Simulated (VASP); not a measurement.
# Ba4Sb5O14 (a cell with a defect) in VASP: single point with LDA

Aim: the single point of Ba4Sb5O14 (a cell with a defect) with LDA.

Program: VASP 6.6.1. These are calculated values, not measurements. Logs are shortened: lines on timing, memory, paths and dates and some standing lists are left out, and cuts for length are marked.

## 1. The cell of the first run

The cell holds a defect, 23 atoms: a = 7.592 Å, b = 7.592 Å, c = 7.592 Å, α = 119.79°, β = 92.50°, γ = 117.36°.

## 2. Single point, LDA, collinear spin

INCAR reads:

```
PREC = Accurate ; ENCUT = 520
EDIFF = 1E-7 ; ISMEAR = 0
SIGMA = 0.01 ; LREAL = Auto
LASPH = True ; NELM = 150
ALGO = Normal ; ISIF = 2
LWAVE = False ; LCHARG = False
ISPIN = 2 ; MAGMOM = 0 0 0.01 0 0.01 0.02 0.09 0.02 0 0.03 0.08 0.03 0.02 0.04 0.03 0.04 0.05 0.05 0.03 0.02 0.03 0.08 0.03
LORBIT = 11 ; NUPDOWN = 1.0
GGA = CA ; NBANDS = 96
```

KPOINTS reads:

```
Automatic mesh
0
Gamma
  1 1 1
  0.25 0.25 0.25
```

POSCAR reads:

```
Ba4Sb5O14
1.0
   -3.8079969335      5.2501835264      3.9466149370
    3.8079969335     -5.2501835264      3.9466149370
    3.8079969335      5.2501835264     -3.9466149370
Ba Sb O
4 5 14
Direct
    0.0236628084      0.0074467615      0.0232677969
    0.4855425371      0.0074512587      0.4851905550
    0.5442036587      0.0480462370      0.0052822333
    0.5594061146      0.5700514024      0.5121576875
   -0.0171979702      0.4882583558      0.0068429855
    0.5261466561      0.5052174061      0.0246853001
   -0.0120079873     -0.0112368018      0.5021620848
   -0.0179157688      0.5052547724      0.4804997397
    0.2755434665      0.5268668919      0.7527661227
    0.9411749605      0.3474686380      0.1739588615
    0.0919204000      0.8584584391      0.2679576998
    0.2803968558      0.7005845805      0.5554770089
    0.3979505451      0.2997552676      0.1129114078
    0.6932543898      0.7829275051      0.3255460236
    0.3170334115      0.6102694208      0.0667176344
    0.9588528771      0.7829066080      0.5910161991
    0.0369156962      0.2372974151      0.4459057883
    0.2928022079      0.2373298606      0.7018764234
    0.6748513193      0.3474047865      0.9076921351
    0.6884032394      0.2997174726      0.4032272306
    0.6465056046      0.7006319812      0.9217712706
    0.8866679055      0.1284681964      0.7432666372
    0.0450298128      0.6103639265      0.7946708492
```

Potentials or basis: VASP PAW LDA potentials, release 64 (Ba_sv, Sb, O).

Launch:

```sh
$ cat potpaw_LDA.64/Ba_sv/POTCAR potpaw_LDA.64/Sb/POTCAR potpaw_LDA.64/O/POTCAR > POTCAR
$ mpirun -np 1 vasp_std > vasp.out
```

OUTCAR:

```text
PREC = Accurate
   ENCUT = 520
   EDIFF = 1E-7
   ISMEAR = 0
   LREAL = Auto
   LASPH = True
   NELM = 150
   ISIF = 2
   ISPIN = 2
   LORBIT = 11
   NUPDOWN = 1.0
   GGA = CA

 ion  position               nearest neighbor table
   1  0.024  0.007  0.023-  13 2.45  21 2.47  10 2.64  23 2.72  16 2.73  11 2.75  17 2.76  22 3.01
                             4 3.71   7 3.73   5 3.75   3 3.79   8 3.82   3 3.83   8 3.85   5 3.86
   2  0.486  0.007  0.485-  20 2.45  12 2.47  19 2.64  15 2.72  14 2.73  11 2.75  18 2.76  22 3.01
                             4 3.71   7 3.72   5 3.75   3 3.79   6 3.82   3 3.83   6 3.85   5 3.86
   3  0.544  0.048  0.005-  20 2.46  13 2.46  19 2.52  10 2.52   9 2.86  21 2.87  12 2.87  23 3.25
                            15 3.25   5 3.46   6 3.47   8 3.47   4 3.76   1 3.79   2 3.79   2 3.83
   4  0.559  0.570  0.512-  13 2.47  20 2.47  16 2.56  14 2.56  12 2.69  21 2.69   9 2.89  22 3.13
                             7 3.38   6 3.46   8 3.46   1 3.71   2 3.71   3 3.76   3 3.86   2 3.94
   5  0.983  0.488  0.007-  10 1.98  19 1.98  22 2.15  11 2.17  15 2.20  23 2.20   9 3.01   3 3.46
                             6 3.53   8 3.53   2 3.75   1 3.75   7 3.77   1 3.86   2 3.86
   6  0.526  0.505  0.025-  13 1.88  21 1.90  19 1.94  14 1.94  15 2.05  18 2.15   9 2.86   4 3.46
                             3 3.47   5 3.53   7 3.57   2 3.82   2 3.85   1 3.94   1 3.95   3 4.14
   7  0.988  0.989  0.502-  14 1.92  16 1.92  11 1.96  22 2.00  17 2.01  18 2.01   9 2.97   4 3.38
                             6 3.57   8 3.57   2 3.72   1 3.73   5 3.77   1 3.88   2 3.88
   8  0.982  0.505  0.480-  20 1.88  12 1.90  10 1.94  16 1.94  23 2.05  17 2.15   9 2.86   4 3.46
                             3 3.47   5 3.53   7 3.57   1 3.82   1 3.85   2 3.94   2 3.95   3 4.14
   9  0.276  0.527  0.753-  18 2.10  17 2.10  15 2.11  23 2.11  21 2.43  12 2.43   8 2.86   6 2.86
                             3 2.86   4 2.89   7 2.97   5 3.01
  10  0.941  0.347  0.174-   8 1.94   5 1.98   3 2.52   1 2.64
  11  0.092  0.858  0.268-   7 1.96   5 2.17   2 2.75   1 2.75
  12  0.280  0.701  0.555-   8 1.90   9 2.43   2 2.47   4 2.69   3 2.87
  13  0.398  0.300  0.113-   6 1.88   1 2.45   3 2.46   4 2.47
  14  0.693  0.783  0.326-   7 1.92   6 1.94   4 2.56   2 2.73
  15  0.317  0.610  0.067-   6 2.05   9 2.11   5 2.20   2 2.72   3 3.25
  16  0.959  0.783  0.591-   7 1.92   8 1.94   4 2.56   1 2.73
  17  0.037  0.237  0.446-   7 2.01   9 2.10   8 2.15   1 2.76
  18  0.293  0.237  0.702-   7 2.01   9 2.10   6 2.15   2 2.76
  19  0.675  0.347  0.908-   6 1.94   5 1.98   3 2.52   2 2.64
  20  0.688  0.300  0.403-   8 1.88   2 2.45   3 2.46   4 2.47
  21  0.647  0.701  0.922-   6 1.90   9 2.43   1 2.47   4 2.69   3 2.87
  22  0.887  0.128  0.743-   7 2.00   5 2.15   1 3.01   2 3.01   4 3.13
  23  0.045  0.610  0.795-   8 2.05   9 2.11   5 2.20   1 2.72   3 3.25

  LATTYP: Found a body centered orthorhombic cell.
 ALAT       =     7.6159938670
 B/A-ratio  =     1.0364018159
 C/A-ratio  =     1.3787257758

  Lattice vectors:

 A1 = (  -3.8079969335,  -5.2501835264,   3.9466149370)
 A2 = (   3.8079969335,  -5.2501835264,  -3.9466149370)
 A3 = (   3.8079969335,   5.2501835264,   3.9466149370)

Analysis of symmetry for initial positions (statically):
=====================================================================
 Subroutine PRICEL returns:
 Original cell was already a primitive cell.

 Routine SETGRP: Setting up the symmetry group for a
 body centered orthorhombic supercell.

 Subroutine GETGRP returns: Found  1 space group operations
 (whereof  1 operations were pure point group operations)
 out of a pool of  8 trial point group operations.

The static configuration has the point symmetry C_1 .

Analysis of symmetry for dynamics (positions and initial velocities):
=====================================================================
 Subroutine PRICEL returns:
 Original cell was already a primitive cell.

 Routine SETGRP: Setting up the symmetry group for a
 body centered orthorhombic supercell.

 Subroutine GETGRP returns: Found  1 space group operations
 (whereof  1 operations were pure point group operations)
 out of a pool of  8 trial point group operations.

The dynamic configuration has the point symmetry C_1 .

Analysis of structural, dynamic, and magnetic symmetry:
[... 117 lines left out ...]
   NGX,Y,Z   is equivalent  to a cutoff of  12.26, 12.26, 12.26 a.u.
   NGXF,Y,Z  is equivalent  to a cutoff of  24.52, 24.52, 24.52 a.u.
 SYSTEM =  unknown system
   PREC   = accura    normal or accurate (medium, high low for compatibility)
   ISTART =      0    job   : 0-new  1-cont  2-samecut
   ICHARG =      2    charge: 1-file 2-atom 10-const
   ISPIN  =      2    spin polarized calculation?
   LNONCOLLINEAR =      F non collinear calculations
   LSORBIT =      F    spin-orbit coupling
   LASPH  =      T    aspherical Exc in radial PAW
   ENCUT  =  520.0 eV  38.22 Ry    6.18 a.u.  14.12 14.12 14.12*2*pi/ulx,y,z
   NELM   =    150;   NELMIN=  2; NELMDL= -5     # of ELM steps
   EDIFF  = 0.1E-06   stopping-criterion for ELM
   LREAL  =      T    real-space projection
   EDIFFG = 0.1E-05   stopping-criterion for IOM
   NSW    =      0    number of steps for IOM
   IBRION =     -1    ionic relax: 0-MD 1-quasi-New 2-CG
   NFREE  =      0    steps in history (QN), initial steepest desc. (CG)
   ISIF   =      2    stress and relaxation
   ISYM   =      2    0-nonsym 1-usesym 2-fastsym
   POTIM  = 0.5000    time-step for ionic-motion
   TEBEG  =    0.0;   TEEND  =   0.0 temperature during run
   PSTRESS=    0.0 pullay stress
   NELECT =     149.0000    total number of electrons
   NUPDOWN=       1.0000    fix difference up-down
   EMIN   =  10.00;   EMAX   =-10.00  energy-range for DOS
   EFERMI =   0.00;   METHOD = LEGACY
   ISMEAR =     0;   SIGMA  =   0.01  broadening in eV -4-tet -1-fermi 0-gaus
   EFERMI_NEDOS =   21; number of points for ismear=-14 and -15
   IALGO  =     38    algorithm
   IMIX   =      4    mixing-type and parameters
     AMIX     =   0.40;   BMIX     =  1.00
     AMIX_MAG =   1.60;   BMIX_MAG =  1.00
  volume/ion in A,a.u.               =      13.72        92.60
  Fermi-wavevector in a.u.,A,eV,Ry     =   1.274730  2.408891 22.108615  1.624937
  Thomas-Fermi vector in A             =   2.407482
   LORBIT       =     11    0 simple, 1 ext, 2 COOP (PROOUT), +10 PAW based schemes
   GGA     = CA    functional components
   LHFCALC =     F    Hartree Fock is set to
   AEXX    =    0.0000 exact exchange contribution
   IVDW    =     0    specifies the selected vdW correction
   LEPSILON=     F    determine dielectric tensor
   LRPA    =     F    only Hartree local field effects (RPA)
 spin polarized calculation
 Gauss-broadening in eV      SIGMA  =   0.01
  energy-cutoff  :      520.00
  volume of cell :      315.61
 maximum number of plane-waves:      8480
 NGX is ok and might be reduce to    56
   NGX = 29   NGY = 29   NGZ = 29

 number of electron     149.0000007 magnetization       1.0000004

 Free energy of the ion-electron system (eV)
  ---------------------------------------------------
  ext. energy  EPLUGINS =         0.00000000
  ---------------------------------------------------
  free energy    TOTEN  =      -150.53765697 eV

  energy without entropy =     -150.53765697  energy(sigma->0) =     -150.53765697

 E-fermi :   7.7143     XC(G=0): -11.2904

 val. band max:        8.7866855656   @ k =   0.2500   0.2500   0.2500
 cond. band min:       8.9351259750   @ k =   0.2500   0.2500   0.2500
 fundamental gap:      0.1484404094
 Fermi energy:         8.9149295610

 spin component 1

 k-point     1 :       0.2500    0.2500    0.2500
  band No.  band energies     occupation
      1     -20.2229      1.00000
      2     -20.1509      1.00000
      3     -19.6681      1.00000
      4     -19.6544      1.00000
      5     -14.5282      1.00000
      6     -14.1703      1.00000
[... 78 lines left out ...]
     85      10.9485      0.00000
     86      11.2761      0.00000
 Fermi energy:         7.7142636854

 spin component 2

 k-point     1 :       0.2500    0.2500    0.2500
  band No.  band energies     occupation
      1     -20.2156      1.00000
      2     -20.1470      1.00000
      3     -19.6640      1.00000
      4     -19.6505      1.00000
      5     -14.4558      1.00000
      6     -14.1216      1.00000
[... 78 lines left out ...]
     85      10.9819      0.00000
     86      11.3015      0.00000
 [bands above 86 left out]

------------------------ aborting loop because EDIFF is reached ----------------------------------------

  FORCE on cell =-STRESS in cart. coord.  units (eV):
  Direction    XX          YY          ZZ          XY          YZ          ZX
  --------------------------------------------------------------------------------------
  -------------------------------------------------------------------------------------
  Total       45.8261792     56.4896699     63.3595943      0.0043239     -0.0059171      0.0555160
  in kB      232.6314404    286.7634509    321.6378485      0.0219498     -0.0300374      0.2818209
  external PRESSURE =     280.3442466 kB  Pullay stress =       0.0000000 kB

 VOLUME and BASIS-vectors are now :
 -----------------------------------------------------------------------------
  energy-cutoff  :      520.00
  volume of cell :      315.61
      direct lattice vectors                 reciprocal lattice vectors
    -3.807996934  5.250183526  3.946614937     0.000000000  0.095234766  0.126690850
     3.807996934 -5.250183526  3.946614937     0.131302627  0.000000000  0.126690850
     3.807996934  5.250183526 -3.946614937     0.131302627  0.095234766  0.000000000

 POSITION                                       TOTAL-FORCE (eV/Angst)
 -----------------------------------------------------------------------------------
      0.02685      0.20730      0.03095         0.023070      0.043518     -0.144220
      0.02703      5.05741      0.03080         0.022835     -0.044746     -0.143594
     -1.86925      2.63265      2.31654        -0.271978      0.000838      0.219784
      1.99083      2.63303      2.43624         0.204782      0.001064      0.182312
     -1.85716      2.63237      5.77870         0.329720     -0.002101      0.667640
      0.01430      0.23948      3.97297        -0.192161     -0.482333      0.082663
[... 15 lines left out ...]
     -0.05687      7.88297      1.07296        -0.095956     -0.002511     -1.304391
      5.17889      1.20406     -0.54967        -0.793132     -1.103013      1.198144
 -----------------------------------------------------------------------------------
    total drift:                               -0.016044      0.003845      0.000831

  FREE ENERGIE OF THE ION-ELECTRON SYSTEM (eV)
  ---------------------------------------------------
  free  energy   TOTEN  =      -150.5376569739 eV

  energy  without entropy=     -150.5376569739  energy(sigma->0) =     -150.53765697

 total charge

# of ion       s       p       d       tot
------------------------------------------
    1        2.017   5.640   0.371   8.028
    2        2.017   5.640   0.371   8.028
    3        2.031   5.619   0.540   8.190
    4        2.029   5.629   0.525   8.183
    5        1.387   0.895   0.181   2.463
    6        0.987   1.136   0.344   2.467
[... 15 lines left out ...]
   22        1.572   3.435   0.000   5.006
   23        1.585   3.453   0.000   5.039
--------------------------------------------------
tot         35.912  76.723   3.158 115.793

 magnetization (x)

# of ion       s       p       d       tot
------------------------------------------
    1        0.000   0.002   0.005   0.007
    2        0.000   0.002   0.005   0.007
    3       -0.000  -0.000   0.017   0.016
    4       -0.000   0.002   0.005   0.006
    5       -0.000   0.021   0.001   0.022
    6        0.033   0.014   0.006   0.052
[... 15 lines left out ...]
   22        0.012   0.057   0.000   0.069
   23        0.001   0.025   0.000   0.026
--------------------------------------------------
tot          0.337   0.445   0.045   0.828
```

Wall time 92 s (1 thread of Intel Xeon 6975P-C (Granite Rapids), shared host); peak memory 0.39 GiB.

Results:

| Quantity | Value |
| --- | --- |
| Free energy | -150.5377 eV |
| Pressure | 28.0 GPa |
| Largest force | 1.883 eV/Å |
| Net moment | 1.00 μB per cell |
| Site moments | Ba +0.01, +0.02 (each value once); Sb +0.02, +0.05, +0.18, +0.01 (each value once); O +0.02, +0.07, +0.04, +0.03, +0.05 (each value once) μB |
| Valence electrons inside the program's atomic spheres | Ba 8.03, 8.19, 8.18 (each value once); Sb 2.46, 2.47, 2.48, 2.50 (each value once); O 5.11, 5.02, 5.05, 5.10, 5.12, 5.04, 5.06, 5.01 (each value once) |

Forces on the atoms (eV/Å):
```
Ba   0.023  0.044 -0.144
Ba   0.023 -0.045 -0.144
Ba  -0.272  0.001  0.220
Ba   0.205  0.001  0.182
Sb   0.330 -0.002  0.668
Sb  -0.192 -0.482  0.083
Sb  -0.260  0.001  0.384
Sb  -0.186  0.472  0.074
Sb   0.265  0.007 -1.090
O    0.042  1.072 -1.353
O    0.235  0.001  0.875
O   -0.033  0.392  1.115
O    0.155  0.594 -0.903
O   -0.206 -0.932 -1.010
O   -0.792  1.104  1.192
O   -0.208  0.931 -1.010
O    0.799 -1.339  1.056
O    0.797  1.335  1.051
O    0.042 -1.069 -1.355
O    0.157 -0.590 -0.898
O   -0.033 -0.390  1.116
O   -0.096 -0.003 -1.304
O   -0.793 -1.103  1.198
```

Stress tensor (GPa, compression positive):
```
23.26  0.00  0.03
 0.00 28.68  0.00
 0.03  0.00 32.16
```

Caveat: the k points lie up to 1.02 Å⁻¹ apart; spin-orbit coupling is left out, which moves the levels of the heavy elements; the total moment is fixed, so each spin has its own Fermi level.
